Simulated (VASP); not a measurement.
# CuSi31 (a cell with a defect) in VASP: notebook

CuSi31 (a cell with a defect) is run at these levels: LDA, PBE; tasks: single point.

Program: VASP 6.6.1. These are calculated values, not measurements. Logs are shortened: lines on timing, memory, paths and dates and some standing lists are left out, and cuts for length are marked.

## Step 1: The cell of the first run

The cell holds a defect, 32 atoms: a = 9.474 Å, b = 9.474 Å, c = 9.474 Å, α = 109.47°, β = 109.47°, γ = 109.47°.

## Step 2: Single point, LDA

Input file INCAR:

```
ALGO = Normal ; EDIFF = 1E-6
ENCUT = 520 ; GGA = CA
GGA_COMPAT = F ; ISIF = 2
ISMEAR = -1 ; LASPH = T
LCHARG = T ; LELF = T
LREAL = Auto ; LVHAR = T
LWAVE = F ; NBANDS = 90
NELECT = 136.0 ; NELM = 120
PREC = Accurate ; SIGMA = 0.01
```

Input file KPOINTS:

```
Automatic mesh
0
Gamma
  1 1 1
  0.25 0.25 0.25
```

Input file POSCAR:

```
CuSi31
1.0
   -5.4697269702      5.4697269702      5.4697269702
    5.4697269702     -5.4697269702      5.4697269702
    5.4697269702      5.4697269702     -5.4697269702
Si Cu
31 1
Direct
   -0.0020138439     -0.0013588183      0.2468044282
   -0.0020071968      0.2474199022     -0.0019976349
    0.0039180000      0.5014931269      0.7498642710
    0.0039324193      0.7504604699      0.5008195404
    0.2577537068      0.0082416957      0.0076411057
    0.2519884921      0.2503235407      0.7526474428
    0.2466762978      0.4843171168      0.4836276700
    0.2519609331      0.7532009637      0.2496363107
    0.5008432744     -0.0075733854      0.7487291018
    0.5012840417      0.2625244749      0.5161302250
    0.5013439407      0.5169251930      0.2621097182
    0.5008240115      0.7493083494     -0.0082623806
    0.7498610855      0.0021647956      0.4985695426
    0.7439238219      0.2513039570      0.2506958640
    0.7498029996      0.4991785602      0.0015114991
    0.7549715662      0.7380322735      0.7373094482
    0.0008857585      0.0003149770      0.4996839242
   -0.0111202061      0.2457784763      0.2451349568
    0.0008378732      0.5002735414     -0.0003089496
    0.0128546514      0.7575225657      0.7568762861
    0.2555076855      0.0088880125      0.2579184715
    0.2555823154      0.2585821755      0.0084287111
    0.2511439077      0.4967383737      0.7415980703
    0.2511914594      0.7422778187      0.4961240880
    0.5008281227      0.0003210186     -0.0002921922
    0.5008878623      0.2430599091      0.7544243244
    0.5009288476      0.7551061364      0.2424407295
    0.7504270878     -0.0082608772      0.7456440867
    0.7465233418      0.2542787586      0.5033802527
    0.7464790327      0.5039821402      0.2536806040
    0.7504197531      0.7462778308     -0.0089456783
    0.5003629020      0.4998867087      0.4993770894
```

Potentials or basis: VASP PAW LDA potentials, release 64 (Si, Cu).

The run is started by

```bash
$ cat potpaw_LDA.64/Si/POTCAR potpaw_LDA.64/Cu/POTCAR > POTCAR
$ mpirun -np 1 vasp_std > vasp.out
```

OUTCAR:

```text
EDIFF = 1E-6
   ENCUT = 520
   GGA = CA
   ISIF = 2
   ISMEAR = -1
   LASPH = T
   LREAL = Auto
   NELECT = 136.0
   NELM = 120
   PREC = Accurate

 ion  position               nearest neighbor table
   1  0.998  0.999  0.247-  21 2.37  18 2.38  17 2.38  31 2.39
   2  0.998  0.247  0.998-  22 2.37  18 2.38  19 2.38  28 2.39
   3  0.004  0.501  0.750-  29 2.37  20 2.38  19 2.38  23 2.38
   4  0.004  0.750  0.501-  30 2.37  20 2.38  17 2.38  24 2.38
   5  0.258  0.008  0.008-  25 2.35  20 2.36  22 2.38  21 2.38
   6  0.252  0.250  0.753-  23 2.37  26 2.38  17 2.38  22 2.39
[... 24 lines left out ...]
  31  0.750  0.746  0.991-  15 2.37  12 2.38   1 2.39  16 2.39
  32  0.500  0.500  0.499-   7 2.31  10 2.31  11 2.31  16 2.31

  LATTYP: Found a body centered cubic cell.
 ALAT       =    10.9394539404

  Lattice vectors:

 A1 = (  -5.4697269702,   5.4697269702,   5.4697269702)
 A2 = (   5.4697269702,  -5.4697269702,   5.4697269702)
 A3 = (   5.4697269702,   5.4697269702,  -5.4697269702)

Analysis of symmetry for initial positions (statically):
=====================================================================
 Subroutine PRICEL returns:
 Original cell was already a primitive cell.

 Routine SETGRP: Setting up the symmetry group for a
 body centered cubic supercell.

 Subroutine GETGRP returns: Found  1 space group operations
 (whereof  1 operations were pure point group operations)
 out of a pool of 48 trial point group operations.

The static configuration has the point symmetry C_1 .

Analysis of symmetry for dynamics (positions and initial velocities):
=====================================================================
 Subroutine PRICEL returns:
 Original cell was already a primitive cell.

 Routine SETGRP: Setting up the symmetry group for a
 body centered cubic supercell.

 Subroutine GETGRP returns: Found  1 space group operations
 (whereof  1 operations were pure point group operations)
 out of a pool of 48 trial point group operations.

The dynamic configuration has the point symmetry C_1 .

 Subroutine INISYM returns: Found  1 space group operations
 (whereof  1 operations are pure point group operations),
 and found     1 'primitive' translations

----------------------------------------------------------------------------------------

                                     Primitive cell

  volume of cell :     654.5713

  direct lattice vectors                    reciprocal lattice vectors
    -5.469726970  5.469726970  5.469726970     0.000000000  0.091412241  0.091412241
     5.469726970 -5.469726970  5.469726970     0.091412241  0.000000000  0.091412241
     5.469726970  5.469726970 -5.469726970     0.091412241  0.091412241  0.000000000

  length of vectors
     9.473845016  9.473845016  9.473845016     0.129276431  0.129276431  0.129276431

  position of ions in fractional coordinates (direct lattice)
     0.997986156  0.998641182  0.246804428
     0.997992803  0.247419902  0.998002365
     0.003918000  0.501493127  0.749864271
     0.003932419  0.750460470  0.500819540
     0.257753707  0.008241696  0.007641106
     0.251988492  0.250323541  0.752647443
[... 24 lines left out ...]
     0.750419753  0.746277831  0.991054322
     0.500362902  0.499886709  0.499377089

  ion indices of the primitive-cell ions
   primitive index   ion index
                 1           1
                 2           2
                 3           3
                 4           4
                 5           5
                 6           6
[... 24 lines left out ...]
                31          31
                32          32

----------------------------------------------------------------------------------------

 KPOINTS: Automatic mesh

Automatic generation of k-mesh.
 Grid dimensions read from file:
 generate k-points for:    1    1    1

 Generating k-lattice:

  Cartesian coordinates                     Fractional coordinates (reciprocal lattice)
     0.000000000  0.091412241  0.091412241     1.000000000  0.000000000  0.000000000
     0.091412241  0.000000000  0.091412241     0.000000000  1.000000000  0.000000000
     0.091412241  0.091412241  0.000000000     0.000000000  0.000000000  1.000000000

  Length of vectors
     0.129276431  0.129276431  0.129276431

  Shift w.r.t. Gamma in fractional coordinates (k-lattice)
     0.250000000  0.250000000  0.250000000

 Subroutine IBZKPT returns following result:
 ===========================================

 Found      1 irreducible k-points:

 Following reciprocal coordinates:
            Coordinates               Weight
  0.250000  0.250000  0.250000      2.000000
   k-points           NKPTS =      1   k-points in BZ     NKDIM =      1   number of bands    NBANDS=     90
   number of dos      NEDOS =    301   number of ions     NIONS =     32
   total plane-waves  NPLWV = 343000
   dimension x,y,z NGX =    70 NGY =   70 NGZ =   70
   dimension x,y,z NGXF=   140 NGYF=  140 NGZF=  140
   ions per type =              31   1
   NGX,Y,Z   is equivalent  to a cutoff of  12.28, 12.28, 12.28 a.u.
   NGXF,Y,Z  is equivalent  to a cutoff of  24.57, 24.57, 24.57 a.u.
 SYSTEM =  unknown system
   PREC   = accura    normal or accurate (medium, high low for compatibility)
   ISTART =      0    job   : 0-new  1-cont  2-samecut
   ICHARG =      2    charge: 1-file 2-atom 10-const
   ISPIN  =      1    spin polarized calculation?
   LNONCOLLINEAR =      F non collinear calculations
   LSORBIT =      F    spin-orbit coupling
   LASPH  =      T    aspherical Exc in radial PAW
   ENCUT  =  520.0 eV  38.22 Ry    6.18 a.u.  17.62 17.62 17.62*2*pi/ulx,y,z
   NELM   =    120;   NELMIN=  2; NELMDL= -5     # of ELM steps
   EDIFF  = 0.1E-05   stopping-criterion for ELM
   LREAL  =      T    real-space projection
   EDIFFG = 0.1E-04   stopping-criterion for IOM
   NSW    =      0    number of steps for IOM
   IBRION =     -1    ionic relax: 0-MD 1-quasi-New 2-CG
   NFREE  =      0    steps in history (QN), initial steepest desc. (CG)
   ISIF   =      2    stress and relaxation
   ISYM   =      2    0-nonsym 1-usesym 2-fastsym
   POTIM  = 0.5000    time-step for ionic-motion
   TEBEG  =    0.0;   TEEND  =   0.0 temperature during run
   PSTRESS=    0.0 pullay stress
   NELECT =     136.0000    total number of electrons
   NUPDOWN=      -1.0000    fix difference up-down
   EMIN   =  10.00;   EMAX   =-10.00  energy-range for DOS
   EFERMI =   0.00;   METHOD = LEGACY
   ISMEAR =    -1;   SIGMA  =   0.01  broadening in eV -4-tet -1-fermi 0-gaus
   EFERMI_NEDOS =   21; number of points for ismear=-14 and -15
   IALGO  =     38    algorithm
   IMIX   =      4    mixing-type and parameters
     AMIX     =   0.40;   BMIX     =  1.00
     AMIX_MAG =   1.60;   BMIX_MAG =  1.00
  volume/ion in A,a.u.               =      20.46       138.04
  Fermi-wavevector in a.u.,A,eV,Ry     =   0.969621  1.832319 12.791728  0.940165
  Thomas-Fermi vector in A             =   2.099689
   LORBIT       =      0    0 simple, 1 ext, 2 COOP (PROOUT), +10 PAW based schemes
   GGA     = CA    functional components
   LHFCALC =     F    Hartree Fock is set to
   AEXX    =    0.0000 exact exchange contribution
   IVDW    =     0    specifies the selected vdW correction
   LEPSILON=     F    determine dielectric tensor
   LRPA    =     F    only Hartree local field effects (RPA)
 non-spin polarized calculation
  energy-cutoff  :      520.00
  volume of cell :      654.57
 maximum number of plane-waves:     17604
 NGX is ok and might be reduce to    70
   NGX = 35   NGY = 35   NGZ = 35

 number of electron     136.0000011 magnetization

 Free energy of the ion-electron system (eV)
  ---------------------------------------------------
  ext. energy  EPLUGINS =         0.00000000
  ---------------------------------------------------
  free energy    TOTEN  =      -178.82127716 eV

  energy without entropy =     -178.82127625  energy(sigma->0) =     -178.82127671

 E-fermi :   5.7265     XC(G=0):  -9.5615

 val. band max:        5.5864592291   @ k =   0.2500   0.2500   0.2500
 cond. band min:       5.8603461901   @ k =   0.2500   0.2500   0.2500
 fundamental gap:      0.2738869609
 Fermi energy:         5.7265134901

 k-point     1 :       0.2500    0.2500    0.2500
  band No.  band energies     occupation
      1      -5.5804      2.00000
      2      -5.5562      2.00000
      3      -5.5561      2.00000
      4      -5.2913      2.00000
      5      -3.7380      2.00000
      6      -3.7113      2.00000
[... 72 lines left out ...]
     79       7.0847      0.00000
     80       7.0860      0.00000
 [bands above 80 left out]

------------------------ aborting loop because EDIFF is reached ----------------------------------------

  FORCE on cell =-STRESS in cart. coord.  units (eV):
  Direction    XX          YY          ZZ          XY          YZ          ZX
  --------------------------------------------------------------------------------------
  -------------------------------------------------------------------------------------
  Total      -12.7376398     -0.5490473     -0.5438373     -0.1505193     -0.0099435     -0.1041766
  in kB      -31.1775948     -1.3438891     -1.3311366     -0.3684223     -0.0243384     -0.2549903
  external PRESSURE =     -11.2842068 kB  Pullay stress =       0.0000000 kB

 VOLUME and BASIS-vectors are now :
 -----------------------------------------------------------------------------
  energy-cutoff  :      520.00
  volume of cell :      654.57
      direct lattice vectors                 reciprocal lattice vectors
    -5.469726970  5.469726970  5.469726970     0.000000000  0.091412241  0.091412241
     5.469726970 -5.469726970  5.469726970     0.091412241  0.000000000  0.091412241
     5.469726970  5.469726970 -5.469726970     0.091412241  0.091412241  0.000000000

 POSITION                                       TOTAL-FORCE (eV/Angst)
 -----------------------------------------------------------------------------------
      1.35354      1.34637      9.57105         0.002243      0.003545      0.004132
      1.35337      9.56423      1.35327         0.001878      0.006209      0.002364
      6.82315      1.37995     -1.33709         0.003160     -0.012271     -0.006017
      6.82265     -1.34396      1.38698         0.005362     -0.004140     -0.012074
     -1.32297      1.40656      1.41313        -0.011378      0.004088      0.004661
      4.10767      4.12588     -1.36927        -0.001625     -0.003373      0.006215
[... 24 lines left out ...]
      5.39814      5.44345      2.76573         0.004488      0.001399     -0.003522
      2.72885      2.73406      2.73964         0.006746      0.009334      0.012284
 -----------------------------------------------------------------------------------
    total drift:                                0.003316      0.003883      0.000759

  FREE ENERGIE OF THE ION-ELECTRON SYSTEM (eV)
  ---------------------------------------------------
  free  energy   TOTEN  =      -178.8212771624 eV

  energy  without entropy=     -178.8212762548  energy(sigma->0) =     -178.82127671
```

It took 85 s on 1 thread of Intel Xeon 6975P-C (Granite Rapids), shared host; peak memory 0.51 GiB.

Results:

```yaml
Free_energy: -178.8213 eV
Largest_force: 0.139 eV/Å
```

Forces on the atoms (eV/Å):
```
Si   0.002  0.004  0.004
Si   0.002  0.006  0.002
Si   0.003 -0.012 -0.006
Si   0.005 -0.004 -0.012
Si  -0.011  0.004  0.005
Si  -0.002 -0.003  0.006
Si  -0.071  0.081  0.079
Si  -0.001  0.009 -0.004
Si   0.009  0.003 -0.001
Si   0.064 -0.089  0.073
Si   0.057  0.074 -0.091
Si   0.010 -0.003  0.005
Si  -0.004  0.004 -0.008
Si  -0.009 -0.004 -0.003
Si  -0.004 -0.010  0.005
Si  -0.062 -0.086 -0.090
Si   0.001  0.001  0.002
Si   0.007  0.008  0.005
Si   0.000  0.003  0.001
Si   0.009 -0.003 -0.005
Si  -0.004 -0.006  0.002
Si  -0.003 -0.001 -0.004
Si   0.004  0.010  0.003
Si   0.003  0.001  0.009
Si  -0.001  0.000 -0.001
Si  -0.009 -0.006  0.005
Si  -0.005  0.004 -0.007
Si   0.005 -0.003  0.004
Si  -0.005 -0.001  0.010
Si  -0.004  0.009  0.003
Si   0.004  0.001 -0.004
Cu   0.007  0.009  0.012
```

Caveat: the k points lie up to 0.81 Å⁻¹ apart; the cell carries a net charge on a neutralising background, which shifts energy and pressure; the cell is charged against a uniform background, so pressure and absolute levels hang on convention.

[end of part 1 of 3]
